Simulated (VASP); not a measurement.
## LaSiGeOs2: convergence with the SCF threshold and smearing

Aim: find what the SCF threshold and smearing change for LaSiGeOs2, and what they cost. The atoms are off their equilibrium sites, so that forces can be compared too. The series runs use PBEsol, on a cell relaxed with PBE. The SCF threshold tried: EDIFF = 0.01; EDIFF = 0.001; EDIFF = 1E-04; EDIFF = 1E-05; EDIFF = 1E-06; EDIFF = 1E-08. The smearing tried: ISMEAR = 0, SIGMA = 0.01; ISMEAR = 0, SIGMA = 0.05; ISMEAR = 0, SIGMA = 0.1; ISMEAR = 0, SIGMA = 0.2; ISMEAR = 0, SIGMA = 0.5; ISMEAR = 1, SIGMA = 0.01; ISMEAR = 1, SIGMA = 0.05; ISMEAR = 1, SIGMA = 0.1; ISMEAR = 1, SIGMA = 0.2; ISMEAR = 1, SIGMA = 0.5; ISMEAR = -5. The cell is invented: it takes the structure of a Materials Project entry for CeSiGePd2 (space group 107 there), with some of its atoms replaced by other elements, volume scaled by an estimate. It may not be a known or stable phase.

Method: PBE; plane waves and PAW (Os, La, Ge_d, Si), in the first sound run; inputs show where later runs differ, in VASP 6.6.1.

Most raw output is cut from this account.

**1. The starting structure**

Before any relaxation, the start is as follows. Symmetry: I4mm, No. 107, tetragonal system. The conventional cell has a = 4.352 Å, b = 4.352 Å, c = 10.392 Å, α = 90.00°, β = 90.00°, γ = 90.00°. Nearest to Os lie 2 Si at 2.51 Å and 2 Ge at 2.63 Å and 4 Os at 3.08 Å and 4 La at 3.33 to 3.44 Å. La has 4 Ge at 3.30 Å and 5 Si at 3.33 to 3.92 Å and 8 Os at 3.33 to 3.44 Å nearest. Nearest to Ge lie 1 Si at 2.47 Å and 4 Os at 2.63 Å and 4 La at 3.30 Å. Nearest to Si lie 1 Ge at 2.47 Å and 4 Os at 2.51 Å and 5 La at 3.33 to 3.92 Å. It derives from CeSiGePd2. it takes the structure of a Materials Project entry for CeSiGePd2 (space group 107 there), with some of its atoms replaced by other elements, volume scaled by an estimate. Farther neighbours are not listed.

**2. Rough relaxation of the start cell**

The start is only an estimate, so a cheap relaxation brings it near a minimum before any careful run. PBE, the usual starting point, adds the gradient of the density.

The input, INCAR:

```
SYSTEM = LaSiGeOs2
PREC = Normal
ENCUT = 410
EDIFF = 1E-05
NELM = 60
ISMEAR = -1
SIGMA = 0.05
LREAL = .FALSE.
ALGO = Fast
GGA = PE
NBANDS = 28
LORBIT = 11
LWAVE = .FALSE.
LCHARG = .FALSE.
KPAR = 2
IBRION = 2
NSW = 40
ISIF = 3
EDIFFG = -0.04
```

The input, POSCAR:

```
LaSiGeOs2
1.0
   -2.1762280000      2.1762280000      5.1958550000
    2.1762280000     -2.1762280000      5.1958550000
    2.1762280000      2.1762280000     -5.1958550000
Os La Ge Si
2 1 1 1
Direct
    0.7558330000      0.2558330000      0.5000000000
    0.2558330000      0.7558330000      0.5000000000
    0.9989780000      0.9989780000      0.0000000000
    0.6133370000      0.6133370000      0.0000000000
    0.3760200000      0.3760200000      0.0000000000
```

The input, KPOINTS:

```
Automatic mesh
0
Gamma
5 5 5
0 0 0
```

Potentials, in the order of the species: Os, La, Ge_d and Si (PBE family, release 64).

Launch:

```console
$ mpirun -np 2 vasp_std
```

Elapsed: 1.8 min, on 2 MPI ranks of Intel Xeon 6975P-C (Granite Rapids), shared host; peak memory 0.41 GiB.

This run has no spin polarisation. Its electron count is odd, so without a moment it is a metal by construction. The k-mesh is coarse for a metal. This relaxation is a rough one on cheap settings, only to bring the start near its minimum. The run keeps the 8 symmetry operations of its start, so it cannot find a distortion of lower symmetry.

The steps of the relaxation:

| step | energy less that of the first step (eV) | largest force (eV/Å) | pressure (GPa) | volume (Å³) |
| --- | --- | --- | --- | --- |
| 1 | 0.0000 | 2.5658 | -12.10 | 98.43 |
| 2 | 0.8286 | 1.9715 | 39.28 | 78.73 |
| 3 | -0.4829 | 1.4022 | 1.51 | 90.11 |
| 4 | -0.4853 | 1.3311 | 2.39 | 89.77 |
| 5 | -0.6068 | 0.4058 | 1.12 | 91.40 |
| 6 | -0.6272 | 0.0479 | 0.65 | 92.36 |
| 7 | -0.6275 | 0.0980 | 0.68 | 92.46 |
| 8 | -0.6257 | 0.1447 | -1.50 | 93.50 |
| 9 | -0.6290 | 0.0592 | -0.19 | 92.87 |
| 10 | -0.6290 | 0.0649 | -0.34 | 92.90 |
| 11 | -0.6290 | 0.0644 | -0.32 | 92.89 |
| 12 | -0.6290 | 0.0617 | -0.28 | 92.88 |
| 13 | -0.6299 | 0.0208 | -0.09 | 92.72 |

| conventional cell, symmetrised | before | after | change |
| --- | --- | --- | --- |
| a (Å) | 4.352 | 4.269 | -1.9 % |
| b (Å) | 4.352 | 4.269 | -1.9 % |
| c (Å) | 10.392 | 10.176 | -2.1 % |
| volume (Å³/atom) | 19.69 | 18.54 | -5.8 % |

The atoms that moved most (Å, as changes of fractional coordinates times the final cell):

| atom | dx | dy | dz | length |
| --- | --- | --- | --- | --- |
| Ge4 | 0.000 | 0.000 | 0.152 | 0.152 |
| Si5 | 0.000 | 0.000 | -0.144 | 0.144 |
| La3 | 0.000 | 0.000 | 0.014 | 0.014 |
| Os1 | 0.000 | 0.000 | -0.011 | 0.011 |
| Os2 | 0.000 | 0.000 | -0.011 | 0.011 |

Final coordinates:

```xyz
5
Lattice="-2.1344 2.1344 5.0879 2.1344 -2.1344 5.0879 2.1344 2.1344 -5.0879" Properties=species:S:1:pos:R:3 pbc="T T T"
Os    0.0000    2.1344    2.5924
Os    2.1344    0.0000    2.5924
La    0.0000    0.0000   10.1792
Ge    0.0000    0.0000    6.3930
Si    0.0000    0.0000    3.6823
```

This step gave:

```yaml
electrons: 45
bands: 28
irreducible_k_points: 18
symmetry_operations: 8
free_energy_toten: -40.15 eV
energy_at_zero_smearing: -40.14 eV
fermi_energy: 8.424 eV
pressure: -0.08763 GPa
metallic: yes
scf_cycles_over_all_ionic_steps: 181
```

It ends with a largest force of 0.021 eV/Å and a pressure of -0.09 GPa.

**3. Second relaxation**

The basis stayed that of the start cell while the cell moved. A rerun from the cell reached resets it; the error of the finite cutoff stays.

INCAR is that of step 2.

The input, POSCAR:

```
LaSiGeOs2
1.0
   -2.1344251828      2.1344251828      5.0878916464
    2.1344251828     -2.1344251828      5.0878916464
    2.1344251828      2.1344251828     -5.0878916464
Os La Ge Si
2 1 1 1
Direct
    0.7547656033      0.2547656033      0.5000000000
    0.2547656033      0.7547656033      0.5000000000
    0.0003406408      0.0003406408      0.0000000000
    0.6282599281      0.6282599281      0.0000000000
    0.3618692245      0.3618692245      0.0000000000
```

KPOINTS is that of step 2.

Launch:

```console
$ mpirun -np 2 vasp_std
```

Run time: 17 s. Hardware: 2 MPI ranks; peak memory 0.38 GiB; 33 s of CPU time.

Little changed from the start: no atom moved by 0.005 Å and no cell edge by 0.1 %.

This step gave:

| Property | Result |
| --- | --- |
| free energy (TOTEN) | -40.14 eV |
| energy at zero smearing | -40.13 eV |
| pressure | -0.02661 GPa |
| SCF cycles over all ionic steps | 27 |

It ends with a largest force of 0.023 eV/Å and a pressure of -0.03 GPa. The volume moved by under 0.01 %: the run met its threshold at the first step.

**4. SCF threshold: EDIFF = 0.01**

This step: PBEsol; plane waves and PAW (Os, La, Ge_d, Si); invented cell (VASP 6.6.1).

EDIFF stops the electronic loop; forces need it tighter than energies do. PBEsol restores the gradient expansion of exchange and is tuned for the cells of solids.

The input, INCAR:

```
SYSTEM = LaSiGeOs2
PREC = Accurate
ENCUT = 410
EDIFF = 0.01
NELM = 100
ISMEAR = -1
SIGMA = 0.05
LREAL = .FALSE.
ALGO = Normal
GGA = PS
NBANDS = 28
LORBIT = 11
LWAVE = .FALSE.
LCHARG = .FALSE.
KPAR = 2
ISIF = 2
```

The input, POSCAR:

```
LaSiGeOs2
1.0
   -2.1344251828      2.1344251828      5.0878916464
    2.1344251828     -2.1344251828      5.0878916464
    2.1344251828      2.1344251828     -5.0878916464
Os La Ge Si
2 1 1 1
Direct
    0.7549910000      0.2515410000      0.4941250000
    0.2533760000      0.7544280000      0.5054830000
    0.0018320000      0.0089160000      0.0106990000
    0.6221120000      0.6268020000     -0.0019510000
    0.3476860000      0.3596940000     -0.0099280000
```

The input, KPOINTS:

```
Automatic mesh
0
Gamma
6 6 7
0 0 0
```

The structure was displaced a little from the last result, to break its symmetry.

Launch:

```console
$ mpirun -np 2 vasp_std
```

It took 53 s on 2 MPI ranks; peak memory 0.92 GiB.

The PAW data sets were made with PBE, which is usual practice but a small mismatch for other functionals.

This step gave:

```
electronic steps        : 10
irreducible k points    : 128
symmetry operations     : 1
free energy (TOTEN)     : -43.32 eV
energy at zero smearing : -43.30 eV
Fermi energy            : 8.282 eV
pressure                : -4.173 GPa
```

The series starts at -8.6609 eV an atom and -4.17 GPa, after 10 cycles in 53 s.

**5. SCF threshold: EDIFF = 0.001**

INCAR: that of step 4 with these lines changed.

```diff
@@ -3,3 +3,3 @@
 ENCUT = 410
-EDIFF = 0.01
+EDIFF = 0.001
 NELM = 100
```

POSCAR is that of step 4.

KPOINTS is that of step 4.

Launch:

```console
$ mpirun -np 2 vasp_std
```

Elapsed: 59 s, on 2 MPI ranks; peak memory 0.92 GiB.

Against the run before the energy moves by -0.07 meV an atom and the pressure by -0.79 GPa, after 11 cycles in 59 s.

**6. SCF threshold: EDIFF = 1E-04**

INCAR: that of step 5 with these lines changed.

```diff
@@ -3,3 +3,3 @@
 ENCUT = 410
-EDIFF = 0.001
+EDIFF = 1E-04
 NELM = 100
```

POSCAR is that of step 5.

KPOINTS is that of step 5.

Launch:

```console
$ mpirun -np 2 vasp_std
```

Wall time 67 s (2 MPI ranks); peak memory 0.91 GiB; 2.2 min of CPU time.

Against the run before the energy moves by -0.03 meV an atom while the pressure stays within 0.01 GPa, after 12 cycles in 67 s.

**7. SCF threshold: EDIFF = 1E-05**

INCAR: that of step 6 with these lines changed.

```diff
@@ -3,3 +3,3 @@
 ENCUT = 410
-EDIFF = 1E-04
+EDIFF = 1E-05
 NELM = 100
```

POSCAR is that of step 6.

KPOINTS is that of step 6.

Launch:

```console
$ mpirun -np 2 vasp_std
```

Elapsed: 82 s, on 2 MPI ranks; peak memory 0.91 GiB; 2.7 min of CPU time.

Against the run before the energy moves by -0.01 meV an atom and the pressure by +0.05 GPa, after 15 cycles in 82 s.

**8. SCF threshold: EDIFF = 1E-06**

INCAR: that of step 7 with these lines changed.

```diff
@@ -3,3 +3,3 @@
 ENCUT = 410
-EDIFF = 1E-05
+EDIFF = 1E-06
 NELM = 100
```

POSCAR is that of step 7.

KPOINTS is that of step 7.

Launch:

```console
$ mpirun -np 2 vasp_std
```

It took 95 s on 2 MPI ranks; peak memory 0.92 GiB.

Against the run before the energy stays within 0.01 meV an atom and the pressure within 0.01 GPa, after 17 cycles in 95 s.

**9. SCF threshold: EDIFF = 1E-08**

INCAR: that of step 8 with these lines changed.

```diff
@@ -3,3 +3,3 @@
 ENCUT = 410
-EDIFF = 1E-06
+EDIFF = 1E-08
 NELM = 100
```

POSCAR is that of step 8.

KPOINTS is that of step 8.

Launch:

```console
$ mpirun -np 2 vasp_std
```

Elapsed: 1.8 min, on 2 MPI ranks; peak memory 0.91 GiB.

Against the run before the energy stays within 0.01 meV an atom and the pressure within 0.01 GPa, after 19 cycles in 1.8 min.

**10. The SCF threshold series as a table**

This step: convergence of PBEsol results with the threshold; plane waves and PAW; invented cell (VASP 6.6.1).

Derived from the runs above.

Differences are taken from the run with EDIFF = 1E-08. Results of the series, by row:

| setting | status | energy less the reference (meV/atom) | pressure (GPa) | largest force difference (meV/Å) | SCF cycles | wall time (s) |
| --- | --- | --- | --- | --- | --- | --- |
| EDIFF = 0.01 | converged | 0.1071 | -4.173 | 14.77 | 10 | 53 |
| EDIFF = 0.001 | converged | 0.03839 | -4.961 | 18.01 | 11 | 59 |
| EDIFF = 1E-04 | converged | 0.01137 | -4.965 | 2.02 | 12 | 67 |
| EDIFF = 1E-05 | converged | 6.82e-4 | -4.911 | 0.635 | 15 | 82 |
| EDIFF = 1E-06 | converged | 2.00e-6 | -4.906 | 0.086 | 17 | 95 |
| EDIFF = 1E-08 | converged | 0 | -4.905 | 0 | 19 | 107 |

**11. Smearing: ISMEAR = 0, SIGMA = 0.01**

This step: PBEsol; plane waves and PAW (Os, La, Ge_d, Si); invented cell (VASP 6.6.1).

Smearing steadies the sum over the Fermi surface at the price of an entropy term.

INCAR: that of step 9 with these lines changed.

```diff
@@ -3,6 +3,6 @@
 ENCUT = 410
-EDIFF = 1E-08
+EDIFF = 1E-06
 NELM = 100
-ISMEAR = -1
-SIGMA = 0.05
+ISMEAR = 0
+SIGMA = 0.01
 LREAL = .FALSE.
```

POSCAR is that of step 9.

KPOINTS is that of step 9.

Launch:

```console
$ mpirun -np 2 vasp_std
```

The job ended after 1.7 min (2 MPI ranks; peak memory 0.91 GiB; 3.4 min of CPU time).

This step gave:

```
electronic steps    : 17
free energy (TOTEN) : -43.30 eV
Fermi energy        : 8.271 eV
pressure            : -4.919 GPa
```

The series starts at -8.6608 eV an atom and -4.92 GPa, after 17 cycles in 1.7 min. The entropy term T·S comes to 0.04 meV an atom in size.

**12. Smearing: ISMEAR = 0, SIGMA = 0.05**

INCAR: that of step 11 with these lines changed.

```diff
@@ -6,3 +6,3 @@
 ISMEAR = 0
-SIGMA = 0.01
+SIGMA = 0.05
 LREAL = .FALSE.
```

POSCAR is that of step 11.

KPOINTS is that of step 11.

Launch:

```console
$ mpirun -np 2 vasp_std
```

Run time: 1.8 min. Hardware: 2 MPI ranks; peak memory 0.91 GiB.

Against the run before the energy at zero width moves by -0.04 meV an atom while the pressure stays within 0.01 GPa, after 17 cycles in 1.8 min. The entropy term T·S comes to 0.75 meV an atom in size.

**13. Smearing: ISMEAR = 0, SIGMA = 0.1**

INCAR: that of step 12 with these lines changed.

```diff
@@ -6,3 +6,3 @@
 ISMEAR = 0
-SIGMA = 0.05
+SIGMA = 0.1
 LREAL = .FALSE.
```

POSCAR is that of step 12.

KPOINTS is that of step 12.

Launch:

```console
$ mpirun -np 2 vasp_std
```

It took 1.9 min on 2 MPI ranks; peak memory 0.91 GiB.

Against the run before the energy at zero width moves by -0.08 meV an atom while the pressure stays within 0.01 GPa, after 17 cycles in 1.9 min. The entropy term T·S comes to 2.69 meV an atom in size.

**14. Smearing: ISMEAR = 0, SIGMA = 0.2**

INCAR: that of step 13 with these lines changed.

```diff
@@ -6,3 +6,3 @@
 ISMEAR = 0
-SIGMA = 0.1
+SIGMA = 0.2
 LREAL = .FALSE.
```

POSCAR is that of step 13.

KPOINTS is that of step 13.

Launch:

```console
$ mpirun -np 2 vasp_std
```

The job ended after 1.8 min (2 MPI ranks; peak memory 0.91 GiB).

Against the run before the energy at zero width moves by +0.07 meV an atom and the pressure by +0.04 GPa, after 17 cycles in 1.8 min. The entropy term T·S comes to 10.85 meV an atom in size.

**15. Smearing: ISMEAR = 0, SIGMA = 0.5**

INCAR: that of step 14 with these lines changed.

```diff
@@ -6,3 +6,3 @@
 ISMEAR = 0
-SIGMA = 0.2
+SIGMA = 0.5
 LREAL = .FALSE.
```

POSCAR is that of step 14.

KPOINTS is that of step 14.

Launch:

```console
$ mpirun -np 2 vasp_std
```

It took 1.8 min on 2 MPI ranks; peak memory 0.91 GiB; 3.5 min of CPU time.

Against the run before the energy at zero width moves by +0.18 meV an atom and the pressure by +0.30 GPa, after 17 cycles in 1.8 min. The entropy term T·S comes to 69.93 meV an atom in size.

**16. Smearing: ISMEAR = 1, SIGMA = 0.01**

INCAR: that of step 15 with these lines changed.

```diff
@@ -5,4 +5,4 @@
 NELM = 100
-ISMEAR = 0
-SIGMA = 0.5
+ISMEAR = 1
+SIGMA = 0.01
 LREAL = .FALSE.
```

POSCAR is that of step 15.

KPOINTS is that of step 15.

Launch:

```console
$ mpirun -np 2 vasp_std
```

Wall time 1.7 min (2 MPI ranks); peak memory 0.91 GiB.

Against the first of the series the energy at zero width stays within 0.01 meV an atom and the pressure within 0.01 GPa, after 17 cycles in 1.7 min. The entropy term T·S comes to 0.00 meV an atom in size.

**17. Smearing: ISMEAR = 1, SIGMA = 0.05**

INCAR: that of step 16 with these lines changed.

```diff
@@ -6,3 +6,3 @@
 ISMEAR = 1
-SIGMA = 0.01
+SIGMA = 0.05
 LREAL = .FALSE.
```

POSCAR is that of step 16.

KPOINTS is that of step 16.

Launch:

```console
$ mpirun -np 2 vasp_std
```

Wall time 1.8 min (2 MPI ranks); peak memory 0.91 GiB.

Against the run before the energy at zero width moves by -0.01 meV an atom while the pressure stays within 0.01 GPa, after 17 cycles in 1.8 min. The entropy term T·S comes to 0.05 meV an atom in size.

**18. Smearing: ISMEAR = 1, SIGMA = 0.1**

INCAR: that of step 17 with these lines changed.

```diff
@@ -6,3 +6,3 @@
 ISMEAR = 1
-SIGMA = 0.05
+SIGMA = 0.1
 LREAL = .FALSE.
```

POSCAR is that of step 17.

KPOINTS is that of step 17.

Launch:

```console
$ mpirun -np 2 vasp_std
```

The job ended after 1.8 min (2 MPI ranks; peak memory 0.91 GiB; 3.5 min of CPU time).

Against the run before the energy at zero width moves by -0.05 meV an atom while the pressure stays within 0.01 GPa, after 17 cycles in 1.8 min. The entropy term T·S comes to 0.14 meV an atom in size.

**19. Smearing: ISMEAR = 1, SIGMA = 0.2**

INCAR: that of step 18 with these lines changed.

```diff
@@ -6,3 +6,3 @@
 ISMEAR = 1
-SIGMA = 0.1
+SIGMA = 0.2
 LREAL = .FALSE.
```

POSCAR is that of step 18.

KPOINTS is that of step 18.

Launch:

```console
$ mpirun -np 2 vasp_std
```

Wall time 1.7 min (2 MPI ranks); peak memory 0.92 GiB.

Against the run before the energy at zero width moves by -0.14 meV an atom and the pressure by -0.02 GPa, after 17 cycles in 1.7 min. The entropy term T·S comes to 0.48 meV an atom in size.

**20. Smearing: ISMEAR = 1, SIGMA = 0.5**

INCAR: that of step 19 with these lines changed.

```diff
@@ -6,3 +6,3 @@
 ISMEAR = 1
-SIGMA = 0.2
+SIGMA = 0.5
 LREAL = .FALSE.
```

POSCAR is that of step 19.

KPOINTS is that of step 19.

Launch:

```console
$ mpirun -np 2 vasp_std
```

Elapsed: 1.7 min, on 2 MPI ranks; peak memory 0.91 GiB.

Against the run before the energy at zero width moves by +0.54 meV an atom and the pressure by +0.02 GPa, after 17 cycles in 1.7 min. The entropy term T·S comes to 1.44 meV an atom in size.

**21. Smearing: ISMEAR = -5**

INCAR: that of step 20 with these lines changed.

```diff
@@ -5,4 +5,4 @@
 NELM = 100
-ISMEAR = 1
-SIGMA = 0.5
+ISMEAR = -5
+SIGMA = 0.05
 LREAL = .FALSE.
```

POSCAR is that of step 20.

KPOINTS is that of step 20.

Launch:

```console
$ mpirun -np 2 vasp_std
```

Run time: 1.8 min. Hardware: 2 MPI ranks; peak memory 0.92 GiB.

With tetrahedra the forces and stress of a metal are not exact derivatives of the energy.

Against the first of the series the energy at zero width moves by +0.44 meV an atom and the pressure by +0.03 GPa, after 18 cycles in 1.8 min.

**22. The smearing series as a table**

This step: convergence of PBEsol results with the smearing; plane waves and PAW; invented cell (VASP 6.6.1).

Derived from the runs above.

One cell and one 6×6×7 mesh. Free energy against width, by row:

| Gaussian width σ (eV) | free energy less that at the narrowest width (meV/atom) |
| --- | --- |
| 0.01 | 0 |
| 0.05 | -0.39 |
| 0.1 | -1.44 |
| 0.2 | -5.46 |
| 0.5 | -34.81 |

Differences are taken from the run with ISMEAR = 0, SIGMA = 0.01. Results of the series, by row:

| setting | status | energy less the reference (meV/atom) | pressure (GPa) | largest force difference (meV/Å) | SCF cycles | wall time (s) |
| --- | --- | --- | --- | --- | --- | --- |
| ISMEAR = 0, SIGMA = 0.01 | converged | 0 | -4.919 | 0 | 17 | 102 |
| ISMEAR = 0, SIGMA = 0.05 | converged | -0.0383 | -4.917 | 10.1 | 17 | 110 |
| ISMEAR = 0, SIGMA = 0.1 | converged | -0.1187 | -4.914 | 14.48 | 17 | 111 |
| ISMEAR = 0, SIGMA = 0.2 | converged | -0.05356 | -4.875 | 25.29 | 17 | 107 |
| ISMEAR = 0, SIGMA = 0.5 | converged | 0.1302 | -4.577 | 131 | 17 | 107 |
| ISMEAR = 1, SIGMA = 0.01 | converged | -6.78e-4 | -4.921 | 3.797 | 17 | 103 |
| ISMEAR = 1, SIGMA = 0.05 | converged | -0.01444 | -4.917 | 6.454 | 17 | 105 |
| ISMEAR = 1, SIGMA = 0.1 | converged | -0.06128 | -4.922 | 11.65 | 17 | 106 |
| ISMEAR = 1, SIGMA = 0.2 | converged | -0.2015 | -4.938 | 11.28 | 17 | 104 |
| ISMEAR = 1, SIGMA = 0.5 | converged | 0.3413 | -4.922 | 14.17 | 17 | 104 |
| ISMEAR = -5 | converged | 0.4418 | -4.887 | 46.35 | 18 | 110 |

**23. Outcome**

```yaml
scf_threshold_from_which_the_energy_stays_within_10_mev_atom_of_the_reference: EDIFF = 0.01
scf_threshold_from_which_the_energy_stays_within_1_mev_atom_of_the_reference: EDIFF = 0.01
scf_threshold_from_which_the_pressure_stays_within_0p2_gpa_of_the_reference: EDIFF = 0.001
spread_of_the_pressure_over_the_scf_threshold: 0.791 GPa
spread_of_the_energy_over_the_scf_threshold: 0.107 meV/atom
spread_of_the_pressure_over_the_smearing: 0.361 GPa
spread_of_the_energy_over_the_smearing: 0.643 meV/atom
```

In words: From EDIFF = 0.01 on, the energy stays within 1 meV an atom of the reference, at 50 % of its time. The pressure holds within 0.2 GPa from EDIFF = 0.001 on. The loosest stop saves 9 of 19 cycles and costs +0.1 meV an atom, +0.73 GPa, 14.8 meV/Å in forces. The usual rule keeps the entropy term T·S under 1 meV an atom, which holds up to a width of 0.05 eV for Gaussian and 0.2 eV for first-order Methfessel-Paxton. That rule is made for Methfessel-Paxton; with the other schemes the zero-width estimate is the energy to use. Farthest in energy from the narrowest smearing lies ISMEAR = -5 (+0.4 meV an atom, +0.03 GPa, 46.3 meV/Å in forces). On a fixed mesh a narrow width is not the exact answer for a metal: it samples the Fermi surface more noisily.

[Lines on the potential files, build, host, timing and source positions are cut from VASP's logs without a mark.]

[Logs are printed without paths, hosts, clocks, repeated set-up lines and the standing remarks that a program may print on its own settings, such as how far it seeks lower states.]

[Hosts, paths, dates, database ids (printed as entryN), source tags and the programs' standing remarks are cut or masked in the printed files.]

[A measured line is paired with the nearest computed mode of its activity, which favours agreement.]

[In band tables of VASP the shares of atoms and orbitals are scaled to a sum of 1 inside the atoms' spheres.]
